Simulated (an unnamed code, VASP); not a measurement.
# Sr2RuO4: VASP beside the unnamed code, part 2 of 2

Wanted: the spread between two codes on one cell, functional and k mesh. The cell is taken from a series of runs on this material, whose earlier steps may have relaxed, scaled, displaced or heated it; both programs get it as it stands.

VASP 6.6.1 and the unnamed code.

So far: The starting structure; VASP: single point, PBE.

**3. The unnamed code: single point, PBE**

Level of this step: the unnamed code beside VASP: Kohn-Sham DFT, plane waves, PBE (unnamed code).

Unnamed-code runs on PAW files that the input asks for by source.

The same cell, functional, mesh and smearing now go to the unnamed code, which takes its cutoff from its data sets.

File input.yaml:

```yaml
crystal:
  lattice:
    - [1.9404703047, -1.9404703047, -6.4390287933]
    - [3.8809406095, 3.8809406095, 0.0]
    - [3.8809406095, -3.8809406095, 0.0]
  atoms:
    - { symbol: Ru, position: [0.0, 0.0, 0.0] }
    - { symbol: Ru, position: [0.0, 0.5, 0.5] }
    - { symbol: Sr, position: [0.7076, 0.0, 0.6462] }
    - { symbol: Sr, position: [0.7076, 0.5, 0.1462] }
    - { symbol: Sr, position: [0.2924, 0.0, 0.3538] }
    - { symbol: Sr, position: [0.2924, 0.5, 0.8538] }
    - { symbol: O, position: [0.326, 0.0, 0.837] }
    - { symbol: O, position: [0.326, 0.5, 0.337] }
    - { symbol: O, position: [0.674, 0.0, 0.163] }
    - { symbol: O, position: [0.674, 0.5, 0.663] }
    - { symbol: O, position: [0.0, 0.25, 0.25] }
    - { symbol: O, position: [0.0, 0.75, 0.75] }
    - { symbol: O, position: [0.0, 0.25, 0.75] }
    - { symbol: O, position: [0.0, 0.75, 0.25] }
kpoints:
  mp_grid: { grid: [8, 6, 8] }
scf:
  occupations: { method: fermi_dirac, width: 0.08 }
  n_extra_bands: 11
hamiltonian:
  xc: pbe
  pseudopotentials: { kind: paw, source: dft }
output:
  forces: true
  core_levels:
    shells: { Ru: ["3d"] }
    counted_from: fermi_level
    add_spin: false
```

Started as:

```
$ dft run input.yaml --threads 4 --pin off --max-ram 14336MiB --backend cpu --events-out ev --progress --plain --runs-dir out
```

Numbers of over 12 decimals in the logs are rounded to 6 here.

Log:

```text
scf.n_extra_bands = 11 over 60 filled bands (N_el = 120.0): the run solves 71 bands
Engine: dft, aarch64-unknown-linux-gnu
Pseudopotentials: kind: paw
Pseudopotential: Ru, paw, valence charge 16, recommended cutoff 660 eV (normal), Ru.paw
Pseudopotential: Sr, paw, valence charge 10, recommended cutoff 350 eV (normal), Sr.paw
Pseudopotential: O, paw, valence charge 6, recommended cutoff 930 eV (normal), O.paw
Functional definition: PBE
  parameter kappa = 0.804
  parameter beta = 0.066725
  exchange = pbe_x(kappa = kappa, mu = beta*pi^2/3)
  correlation = pbe_c(beta = beta)
Crystal: 14 atoms, lattice volume = 193.965 Å³
Basis set: ecut = 930 eV, 12515 PW (Γ), exchange–correlation on 180×144×144 points (8 copies of the dense FFT grid, shifted against one another)
Bands: 71, of which v1, the nominal top of the filled ones, is band 60 counted from 1 (59 counted from 0)
Symmetry: 16 space group operations
Space group: I4/mmm (ITA 139), of the structure as read, at distance tolerance 5.8e-5 Å
k-points: 84 of 384
Non-local potential: Ru, projectors of the file, l = 0: 3, l = 1: 2, l = 2: 2, l = 3: 2
Non-local potential: Sr, projectors of the file, l = 0: 2, l = 1: 2, l = 2: 2, l = 3: 1
Non-local potential: O, projectors of the file, l = 0: 2, l = 1: 2, l = 2: 1
PAW form: soft (Blöchl's): semilocal exchange-correlation on the pseudo side does not see the compensation charge
PAW one-centre angular grid: Ru, 590 points (default); XC on 64 Gauss nodes
PAW one-centre angular grid: Sr, 194 points (default); XC on 64 Gauss nodes
PAW one-centre angular grid: O, 110 points (default); XC on 64 Gauss nodes
Initial density: superposition of atomic densities (chi_scale 0.1, normalization cell, long waves kept (reshape's long-wave potential 0.22 eV rms))
Initial wavefunctions: pseudopotential atomic-orbital guess
Functional: x = pbe(κ = 0.804, μ = 0.219515), c = pbe(β = 0.066725)
SCF iter   1: F=—  HF=-30501.616523 eV  |F-HF|=—  |Δ(HF+E_count)|=         —  Δρ=1.43e-1  dr2=1.16e2  ethr=3.10e-3  ⟨swp⟩=11.2  Hψ=28708  notcnv=0
preconditioner: auto → Kerker (q_TF=auto, 2.518 Å⁻¹)  [metal: Δε(μ)=0.005 eV  Ē_g=13.089 eV  σ=0.080 eV  W_gap=0.01  n_scr=50 (ndim 8)  ℏωp=26.1 eV  f_vac=0.000  D(μ)=9.08/eV (n_scr^D=74)]
SCF iter   2: F=—  HF=-30491.765494 eV  |F-HF|=—  |Δ(HF+E_count)|=    9.85e0  Δρ=6.67e-2  dr2=1.97e1  ethr=3.10e-3  ⟨swp⟩=7.0  Hψ=16284  notcnv=0  defer=12
SCF iter   3: F=—  HF=-30488.827371 eV  |F-HF|=—  |Δ(HF+E_count)|=    2.94e0  Δρ=2.76e-2  dr2=5.37e0  ethr=3.10e-3  ⟨swp⟩=6.5  Hψ=15607  notcnv=0  defer=14
SCF iter   4: F=—  HF=-30487.851539 eV  |F-HF|=—  |Δ(HF+E_count)|=   9.76e-1  Δρ=1.40e-2  dr2=1.33e0  ethr=3.10e-3  ⟨swp⟩=3.5  Hψ=8474  notcnv=0  defer=111
SCF iter   5: F=—  HF=-30487.546125 eV  |F-HF|=—  |Δ(HF+E_count)|=   3.05e-1  Δρ=4.71e-3  dr2=1.85e-1  ethr=1.11e-3  ⟨swp⟩=4.5  Hψ=9652  notcnv=0  defer=105
SCF iter   6: F=—  HF=-30487.525799 eV  |F-HF|=—  |Δ(HF+E_count)|=   2.03e-2  Δρ=2.82e-3  dr2=7.01e-2  ethr=1.54e-4  ⟨swp⟩=1.5  Hψ=6906  notcnv=0  defer=102
SCF iter   7: F=—  HF=-30487.517927 eV  |F-HF|=—  |Δ(HF+E_count)|=   7.87e-3  Δρ=1.48e-3  dr2=1.32e-2  ethr=5.84e-5  ⟨swp⟩=2.9  Hψ=8630  notcnv=0  defer=102
SCF iter   8: F=—  HF=-30487.517282 eV  |F-HF|=—  |Δ(HF+E_count)|=   6.44e-4  Δρ=6.56e-4  dr2=2.50e-3  ethr=1.10e-5  ⟨swp⟩=2.1  Hψ=6955  notcnv=0  defer=100
SCF iter   9: F=—  HF=-30487.517053 eV  |F-HF|=—  |Δ(HF+E_count)|=   2.29e-4  Δρ=2.56e-4  dr2=3.95e-4  ethr=2.08e-6  ⟨swp⟩=2.1  Hψ=7096  notcnv=0  defer=97
SCF iter  10: F=—  HF=-30487.516997 eV  |F-HF|=—  |Δ(HF+E_count)|=   5.64e-5  Δρ=4.14e-5  dr2=3.40e-6  ethr=3.29e-7  ⟨swp⟩=2.1  Hψ=8259  notcnv=0  defer=95
SCF iter  11: F=—  HF=-30487.517345 eV  |F-HF|=—  |Δ(HF+E_count)|=   3.48e-4  Δρ=2.01e-5  dr2=8.36e-7  ethr=2.83e-9  ⟨swp⟩=2.1  Hψ=10083  notcnv=0  defer=104
SCF iter  12: F=-30487.517345 eV  HF=-30487.517345 eV  |F-HF|=1.50e-8  |Δ(HF+E_count)|=   7.09e-8  Δρ=5.94e-6  dr2=6.51e-8  ethr=8.33e-11  ⟨swp⟩=16.1  Hψ=40466  notcnv=0
SCF 1 converged in 12 iterations: F = -30487.517345 eV  dr2 = 6.51e-8
  greatest PAW one-centre occupation: 0.960 electrons in one spin orbital (limit 2), on the Ru atom at site 1 (counted from 0), in its partial waves of l = 0
── core hole 1/1: 3d of Ru 0 ──
── 3d of Ru 0: 280.420 eV over the cell without the hole, in 13 iterations ──
SCF converged after 12 iterations
Free energy (F): -30487.517345 eV
Harris-Foulkes:  -30487.517345 eV  (|F-HF|=1.50e-8)
Internal energy: -30487.368459 eV  (E = F + TS)
E sigma→0 (E₀):  -30487.442902 eV
Entropy (-TS):   -0.148886 eV (-10.635 meV/atom)
Fermi energy:    11.225301 eV
--- Per-component energies (eV) ---
  E_band       = -633.291097
  E_kinetic    = 4620.923708
  E_local      = -11798.362061  (includes V_loc(G=0)·N_el)
  E_nonlocal   = 2430.867832
  E_hartree    = 3433.626459
  E_xc         = -2110.279597
  E_vxc        = -2399.247529  (∫ρ·V_xc dr)
  E_paw        = -18515.133911  (= ΣΔE_a)
  E_vpaw       = -354.730465  (= ΣTr[D̂ρ^β])
  E_aug_tail   = -0.000050  (compensation charges beyond the density's cutoff)
  E_ewald      = -8549.010838
  E_smearing   = -0.148886  (= −TS)
  E_closure    = 0.000000  (closes the sum)
  Σ components = -30487.517345   (vs F -30487.517345, Δ=0.00e0)
--- Forces (eV/Å), atoms counted from 1 ---
  atom   1  Ru     0.00000000    -0.00000000    -0.00000000
  atom   2  Ru     0.00000000     0.00000000     0.00000000
  atom   3  Sr     0.00000000    -0.00000000     0.22146402
  atom   4  Sr     0.00000000    -0.00000000     0.22146402
  atom   5  Sr    -0.00000000     0.00000000    -0.22146402
  atom   6  Sr    -0.00000000     0.00000000    -0.22146402
  atom   7  O      0.00000000    -0.00000000     0.11916161
  atom   8  O      0.00000000    -0.00000000     0.11916161
  atom   9  O     -0.00000000     0.00000000    -0.11916161
  atom  10  O     -0.00000000     0.00000000    -0.11916161
  atom  11  O      0.00000000     0.00000000     0.00000000
  atom  12  O      0.00000000     0.00000000     0.00000000
  atom  13  O      0.00000000     0.00000000     0.00000000
  atom  14  O      0.00000000     0.00000000     0.00000000
  max |Σ_I F_I| component: 2.08e-17 eV/Å
--- Band table (eV; the first three rows and the last of 84) ---
  k-point 0: bands = [... 56 lower, 9.5065, 10.2703, 10.2704, 11.5048, 11.6809, 11.7401, 11.9355, 12.7013, ... 7 higher]
  k-point 1: bands = [... 56 lower, 9.4845, 10.2847, 10.2954, 11.5995, 11.6752, 11.8522, 11.8594, 12.8276, ... 7 higher]
  k-point 2: bands = [... 56 lower, 9.5899, 10.3629, 10.3722, 11.3805, 11.4878, 11.6135, 12.6962, 13.1459, ... 7 higher]
  k-point 83: bands = [... 56 lower, 10.7378, 10.7378, 10.7434, 10.7434, 10.9923, 10.9923, 14.0395, 14.0395, ... 7 higher]
--- Core levels from the Fermi level (as output.core_levels.counted_from types it; a hole's nearest image at 5.5 Å) ---
  the holes have no spin, as output.core_levels.add_spin types it
  atom         alike  shell      binding/eV   shift/eV difference/eV images/eV   SCF
  Ru 0             2     3d         280.420     +0.000       280.420         –    13
  the dataset of Ru with a 3d hole: scattering error 0.013 eV; free atom: Dirac core, large and small components
  the two lines of Ru's 3d: 3d3/2 +2.497 eV and 3d5/2 -1.665 eV off its levels, 2 : 3 in strength
```

Wall time 3.5 min (4 threads of Arm Neoverse V1, shared host); peak memory 3.2 GiB.

**4. Comparison**

Known differences besides the potentials themselves: the data sets hold 120 valence electrons in the unnamed code (on PAW files that the input asks for by source) and 116 in VASP; the cutoff is 930 eV in the unnamed code and 520 eV in VASP. Total energies have different zeros and are not compared.

Forces on 7 of the 14 atoms, those with the largest forces and the largest differences (eV/Å; atoms numbered as in POSCAR):

```
atom       unnamed x, y, z          VASP x, y, z
 Sr3   0.000, 0.000, 0.221   0.000, 0.000, 0.224
 Sr4   0.000, 0.000, 0.221   0.000, 0.000, 0.224
 Sr5  0.000, 0.000, -0.221  0.000, 0.000, -0.224
 Sr6  0.000, 0.000, -0.221  0.000, 0.000, -0.224
  O7   0.000, 0.000, 0.119   0.000, 0.000, 0.126
  O8   0.000, 0.000, 0.119   0.000, 0.000, 0.126
 O10  0.000, 0.000, -0.119  0.000, 0.000, -0.126
```

The forces differ by 2.4 meV/Å r.m.s., which is 3.0 % of the r.m.s. force of 0.079 eV/Å (both taken over all components).

**5. Summary of results**

* r.m.s. force difference (single point, PBE): 2.4 meV/Å

In words: The r.m.s. force difference is 2.4 meV/Å (single point, PBE), within the 12 meV/Å picked in this series as the mark of a large difference. The data sets hold unlike numbers of valence electrons (120 in the unnamed code and 116 in VASP), so part of the differences may come from the potentials. How closely two codes agree says nothing of how well the functional describes the real material.

[Lines on the potential files, build, host, timing and source positions are cut from VASP's logs without a mark.]

[Logs are printed without paths, hosts, clocks, repeated set-up lines and the standing remarks that a program may print on its own settings, such as how far it seeks lower states.]

[Hosts, paths, dates, database ids (printed as entryN), source tags and the programs' standing remarks are cut or masked in the printed files.]

[VASP runs that did not converge can be left out without a line of their own.]
